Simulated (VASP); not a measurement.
# VASP on Mg3ScAlCo: levels and jobs varied, part 3 of 6

Aim: see what Mg3ScAlCo gives as the level of theory, the job and the settings change. The cell is invented: it takes the structure of a Materials Project entry for YAlCo4 (space group 187 there), with some of its atoms replaced by other elements, volume scaled by an estimate. It may not be a known or stable phase. Left out of this account: 1 further run (ase bfgs: it ended without a result to show).

VASP 6.6.1, plane waves and PAW; the level of theory is named at each step.

So far, pressure (GPa): step 2 (relaxation of the start cell) -0.0575; step 3 (reference run) -0.0738.

### 4. Density of states (RPBE + D3, atoms displaced)

This step: RPBE with D3, spin-polarised from a ferromagnetic start (one magnetic atom a cell); plane waves and PAW (Co, Sc_sv, Al, Mg); invented cell (VASP 6.6.1).

A density of states needs more k-points than a total energy; ISMEAR = -5 takes tetrahedra, and LORBIT projects the states on the PAW spheres. The mesh is finer than in the run before. RPBE by itself binds more weakly than PBE and expands cells. A dispersion term adds the long-range attraction that semilocal functionals lack. D3 makes the C6 coefficients depend on coordination; zero damping switches the term off at short range.

INCAR

```
SYSTEM = Mg3ScAlCo
PREC = Accurate
ENCUT = 400
EDIFF = 1E-06
NELM = 100
ISMEAR = -5
SIGMA = 0.2
LREAL = .FALSE.
ALGO = Normal
GGA = RP
IVDW = 11
ISPIN = 2
MAGMOM = 2 0 0 0 0 0
LMAXMIX = 4
LORBIT = 11
LWAVE = .FALSE.
LCHARG = .FALSE.
KPAR = 2
NEDOS = 2001
```

POSCAR

```
Mg3ScAlCo
1.0
    5.4119124085      0.0000000000      0.0000000000
   -2.7059562042      4.6868535305      0.0000000000
    0.0000000000      0.0000000000      4.5293290425
Co Sc Al Mg
1 1 1 3
Direct
    0.3537890000      0.6791930000     -0.0032500000
    0.6601380000      0.3254810000      0.0068960000
    0.0141000000      0.0046900000     -0.0041670000
    0.6538740000      0.8421440000      0.4849880000
    0.1772150000      0.8133330000      0.4896830000
    0.1674400000      0.3371460000      0.5193640000
```

KPOINTS

```
Automatic mesh
0
Gamma
9 9 9
0 0 0
```

Potentials, in the order of the species: Co, Sc_sv, Al and Mg (PBE family, release 64).

Launch:

```sh
> mpirun -np 2 vasp_std
```

The program printed:

```text
[banner, memory and clock lines left out]
running    2 mpi-ranks, on    1 nodes
 distrk:  each k-point on    1 cores,    2 groups
 distr:  one band on    1 cores,    1 groups

 POSCAR found type information on POSCAR CoScAlMg
 POSCAR found :  4 types and       6 ions
|                                                                             |
|               ----> ADVICE to this user running VASP <----                  |
|                                                                             |
|     You enforced a specific xc type in the INCAR file but a different       |
|     [... a line on the potential file left out ...]
|     I HOPE YOU KNOW WHAT YOU ARE DOING!                                     |
|                                                                             |

 LDA part: xc-table for (Slater+PW92), standard interpolation
 POSCAR, INCAR and KPOINTS ok, starting setup
 FFT: planning ... GRIDC
 FFT: planning ... GRID_SOFT
 FFT: planning ... GRID
 WAVECAR not read
 entering main loop
       N       E                     dE             d eps       ncg     rms          rms(c)
DAV:   1     0.199711395138E+03    0.19971E+03   -0.10412E+04 29708   0.107E+03
DAV:   2    -0.108341103546E+02   -0.21055E+03   -0.20734E+03 30984   0.403E+02
DAV:   3    -0.214901630914E+02   -0.10656E+02   -0.10119E+02 42529   0.893E+01
DAV:   4    -0.219096867707E+02   -0.41952E+00   -0.41272E+00 41534   0.151E+01
DAV:   5    -0.219226253440E+02   -0.12939E-01   -0.12830E-01 40322   0.283E+00    0.114E+01
DAV:   6    -0.266240946342E+02   -0.47015E+01   -0.87767E+01 38992   0.100E+02    0.247E+01
DAV:   7    -0.190842583883E+02    0.75398E+01   -0.25951E+01 38630   0.704E+01    0.250E+00
DAV:   8    -0.192238993642E+02   -0.13964E+00   -0.23135E+00 39075   0.974E+00    0.186E+00
DAV:   9    -0.192339503211E+02   -0.10051E-01   -0.46814E-01 39344   0.694E+00    0.237E+00
DAV:  10    -0.192038278818E+02    0.30122E-01   -0.26954E-01 47506   0.491E+00    0.552E-01
DAV:  11    -0.192042494286E+02   -0.42155E-03   -0.27249E-02 44434   0.133E+00    0.522E-01
DAV:  12    -0.192046008693E+02   -0.35144E-03   -0.10411E-02 40943   0.900E-01    0.185E-01
DAV:  13    -0.192056435461E+02   -0.10427E-02   -0.63618E-03 45347   0.590E-01    0.305E-01
DAV:  14    -0.192059300365E+02   -0.28649E-03   -0.14247E-03 43057   0.287E-01    0.241E-01
DAV:  15    -0.192069567116E+02   -0.10267E-02   -0.17172E-02 43614   0.101E+00    0.138E-01
DAV:  16    -0.192071162827E+02   -0.15957E-03   -0.75660E-04 39423   0.155E-01    0.137E-01
DAV:  17    -0.192070896028E+02    0.26680E-04   -0.37780E-05 40719   0.467E-02    0.140E-01
DAV:  18    -0.192077269322E+02   -0.63733E-03   -0.11944E-02 43940   0.861E-01    0.126E-01
DAV:  19    -0.192082879717E+02   -0.56104E-03   -0.18085E-02 43969   0.102E+00    0.125E-01
DAV:  20    -0.192084448666E+02   -0.15689E-03   -0.21842E-03 47753   0.320E-01    0.121E-01
DAV:  21    -0.192084704648E+02   -0.25598E-04   -0.23436E-03 45427   0.379E-01    0.106E-01
DAV:  22    -0.192084084486E+02    0.62016E-04   -0.11104E-02 45719   0.811E-01    0.586E-02
DAV:  23    -0.192085079440E+02   -0.99495E-04   -0.26877E-04 33056   0.106E-01    0.351E-02
DAV:  24    -0.192085145427E+02   -0.65988E-05   -0.58163E-05 47752   0.534E-02    0.283E-02
DAV:  25    -0.192085273585E+02   -0.12816E-04   -0.19396E-05 36847   0.290E-02    0.243E-02
DAV:  26    -0.192085397994E+02   -0.12441E-04   -0.24840E-04 45121   0.125E-01    0.208E-02
DAV:  27    -0.192085411740E+02   -0.13746E-05   -0.34271E-05 46210   0.388E-02    0.165E-02
DAV:  28    -0.192085451131E+02   -0.39391E-05   -0.23526E-04 44489   0.120E-01    0.118E-02
DAV:  29    -0.192085460609E+02   -0.94783E-06   -0.77808E-05 47681   0.624E-02    0.568E-03
DAV:  30    -0.192085462944E+02   -0.23347E-06   -0.33498E-05 38478   0.446E-02    0.246E-03
DAV:  31    -0.192085463264E+02   -0.31951E-07   -0.12334E-05 34881   0.259E-02    0.831E-04
DAV:  32    -0.192085463668E+02   -0.40432E-07   -0.42302E-07 15730   0.552E-03
   1 F= -.21414750E+02 E0= -.21414750E+02  d E =0.000000E+00  mag=     0.0001
|                                                                             |
|           W    W    AA    RRRRR   N    N  II  N    N   GGGG   !!!           |
|           W    W   A  A   R    R  NN   N  II  NN   N  G    G  !!!           |
|           W    W  A    A  R    R  N N  N  II  N N  N  G       !!!           |
|           W WW W  AAAAAA  RRRRR   N  N N  II  N  N N  G  GGG   !            |
|           WW  WW  A    A  R   R   N   NN  II  N   NN  G    G                |
|           W    W  A    A  R    R  N    N  II  N    N   GGGG   !!!           |
|                                                                             |
|     Tetrahedron method does not include variations of the Fermi             |
|     occupations, so forces and stress will be inaccurate. We suggest        |
|     using a different smearing scheme ISMEAR = 1 or 2 for metals in         |
|     relaxations.                                                            |
|                                                                             |
```

Wall time 8 min (2 MPI ranks of Intel Xeon 6975P-C (Granite Rapids), shared host); peak memory 2.1 GiB.

From OUTCAR (step 4):

```text
 Subroutine GETGRP returns: Found  1 space group operations
 (whereof  1 operations were pure point group operations)

The static configuration has the point symmetry C_1 .

 Found    365 irreducible k-points:

   k-points           NKPTS =    365   k-points in BZ     NKDIM =    365   number of bands    NBANDS=     19

   NELECT =      29.0000    total number of electrons

 E-fermi :   4.4057

 spin component 1
 k-point     1 :       0.0000    0.0000    0.0000
  band No.  band energies     occupation
    ...
     11       3.4781      1.00000
     12       3.5098      1.00000
     13       3.5259      1.00000
     14       3.6069      1.00000
     15       3.9704      1.00000
     16       4.9678      0.00000
     17       5.0306      0.00000
     18       5.6477      0.00000
     19       5.7741      0.00000

 k-point     2 :       0.1111   -0.0000    0.0000
  band No.  band energies     occupation
    ...
     11       3.4401      1.00000
     12       3.5686      1.00000
     13       3.5875      1.00000
     14       3.8142      1.00000
     15       4.0306      1.08047
     16       5.0126      0.00000
     17       5.0424      0.00000
     18       5.7136      0.00000
     19       5.7835      0.00000

 k-point     3 :       0.0000    0.1111    0.0000
  band No.  band energies     occupation
    ...
     11       3.4877      1.00000
     12       3.5411      1.00000
     13       3.5575      1.00000
     14       3.8551      1.00000
     15       3.9864      1.09954
     16       5.0397      0.00000
     17       5.1083      0.00000
     18       5.6569      0.00000
     19       5.8348      0.00000

 k-point     4 :      -0.1111    0.1111    0.0000
  band No.  band energies     occupation
    ...
     11       3.4473      1.00000
     12       3.5113      1.00000
     13       3.5578      1.00000
     14       3.8358      1.00000
     15       4.0259      1.07132
     16       5.0235      0.00000
     17       5.0829      0.00000
     18       5.6763      0.00000
     19       5.8175      0.00000

 Edisp (eV)   -2.20620

  Total       0.72850    -0.12122    -0.21331     0.27350    -0.55809     0.09110
  in kB      10.15960    -1.69050    -2.97476     3.81418    -7.78302     1.27044
  external pressure =        1.83 kB  Pullay stress =        0.00 kB

 POSITION                                       TOTAL-FORCE (eV/Angst)
 -----------------------------------------------------------------------------------
      0.07681      3.18328      4.51461         0.017550     -0.037319      0.001513
      2.69187      1.52548      0.03123         0.076228      0.072588     -0.165903
      0.06362      0.02198      4.51046        -0.138906     -0.321011      0.184913
      1.25990      3.94701      2.19667         0.858671     -0.048443      0.231080
     -1.24177      3.81197      2.21794        -1.222357      0.410274      0.127236
     -0.00613      1.58015      2.35237         0.408813     -0.076089     -0.378840
 -----------------------------------------------------------------------------------
    total drift:                                0.000190      0.000386     -0.001004

  FREE ENERGIE OF THE ION-ELECTRON SYSTEM (eV)
  ---------------------------------------------------
  free  energy   TOTEN  =       -21.4147500557 eV

  energy  without entropy=      -21.4147500557  energy(sigma->0) =      -21.41475006

 total charge
# of ion       s       p       d       tot
------------------------------------------
    1        0.394   0.282   7.357   8.033
    2        2.184   6.088   0.903   9.174
    3        0.426   0.375   0.000   0.802
    4        0.224   0.183   0.025   0.432
    5        0.224   0.184   0.024   0.432
    6        0.221   0.184   0.023   0.428
--------------------------------------------------
tot          3.672   7.297   8.332  19.301

 magnetization (x)
# of ion       s       p       d       tot
------------------------------------------
    1       -0.000  -0.000   0.000   0.000
    2       -0.000  -0.000   0.000  -0.000
    3        0.000  -0.000   0.000   0.000
    4        0.000  -0.000  -0.000  -0.000
    5        0.000  -0.000  -0.000  -0.000
    6        0.000  -0.000   0.000  -0.000
--------------------------------------------------
tot          0.000  -0.000   0.000   0.000

[... 4 parts as in an earlier step ...]

[... 11 further parts left out ...]
```

The moments of the start collapse, so the state is non-magnetic; other starts or orders were not tried. The PAW data sets were made with PBE, which is usual practice but a small mismatch for other functionals. Dispersion corrections of this kind ignore metallic screening and tend to overbind metals. With tetrahedra the forces and stress of a metal are not exact derivatives of the energy.

Numbers from this step:

```yaml
scf_cycles: 32
irreducible_k_points: 365
symmetry_operations: 1
free_energy_toten: -21.41 eV
fermi_energy: 4.406 eV
pressure: 0.1831 GPa
dos_at_the_fermi_level: 3.710 states/eV/cell
```

The spin moment in the PAW sphere vanishes on all atoms.

The density of states has structure finer than the step of the table below, so its rows give means over 0.5 eV, whole bins alone (the curve runs from -12.0 to 1.34 eV). Peaks (eV: height): total -1.46: 6.18, -1.20: 10.2, -0.88: 16.3, -0.74: 12.2, -0.34: 6.62, -0.13: 8.04, 1.02: 9.62; Co d -0.88: 11.4, -0.74: 8.30, -0.13: 3.84; Sc d 0.42: 1.59, 1.02: 3.77.

States under -12.0 eV and over 1.3 eV are left out; both spin channels agree and are summed. The density of states by energy, zero at the Fermi level; means over each step; values in states/eV/cell:

| energy (eV) | total | Co d | Sc d |
| --- | --- | --- | --- |
| -8.0 | 2.6e-4 | 0 | 0 |
| -7.5 | 0.397 | 1.6e-4 | 4.7e-4 |
| -7.0 | 0.928 | 0.00157 | 0.00220 |
| -6.5 | 1.36 | 0.00492 | 0.00604 |
| -6.0 | 0.855 | 0.00424 | 0.00570 |
| -5.5 | 0.617 | 0.00532 | 0.00532 |
| -5.0 | 1.28 | 0.0170 | 0.0137 |
| -4.5 | 1.82 | 0.0333 | 0.0313 |
| -4.0 | 0.890 | 0.0291 | 0.0168 |
| -3.5 | 1.70 | 0.0681 | 0.0322 |
| -3.0 | 2.09 | 0.125 | 0.0503 |
| -2.5 | 2.33 | 0.262 | 0.0751 |
| -2.0 | 3.78 | 0.848 | 0.162 |
| -1.5 | 5.12 | 2.06 | 0.251 |
| -1.0 | 10.5 | 6.91 | 0.428 |
| -0.5 | 6.13 | 3.44 | 0.464 |
| 0.0 | 4.19 | 1.55 | 0.589 |
| 0.5 | 4.20 | 0.923 | 1.15 |
| 1.0 | 4.41 | 0.716 | 1.67 |

Force by atom:

| atom | x (eV/Å) | y (eV/Å) | z (eV/Å) | size |
| --- | --- | --- | --- | --- |
| Co1 | 0.02 | -0.04 | 0.00 | 0.04 |
| Sc2 | 0.08 | 0.07 | -0.17 | 0.20 |
| Al3 | -0.14 | -0.32 | 0.18 | 0.40 |
| Mg4 | 0.86 | -0.05 | 0.23 | 0.89 |
| Mg5 | -1.22 | 0.41 | 0.13 | 1.30 |
| Mg6 | 0.41 | -0.08 | -0.38 | 0.56 |

Of the states within 0.3 eV of the Fermi level, the largest shares in the PAW spheres are Co d 36 % and Sc d 14 %. The rest lies in smaller channels or between the spheres.

(Continued in part 4 of 6.)

[Lines on the potential files, build, host, timing and source positions are cut from VASP's logs without a mark.]

[Logs are printed without paths, hosts, clocks, repeated set-up lines and the standing remarks that a program may print on its own settings, such as how far it seeks lower states.]

[Hosts, paths, dates, database ids (printed as entryN), source tags and the programs' standing remarks are cut or masked in the printed files.]

[A measured line is paired with the nearest computed mode of its activity, which favours agreement.]

[In band tables of VASP the shares of atoms and orbitals are scaled to a sum of 1 inside the atoms' spheres.]
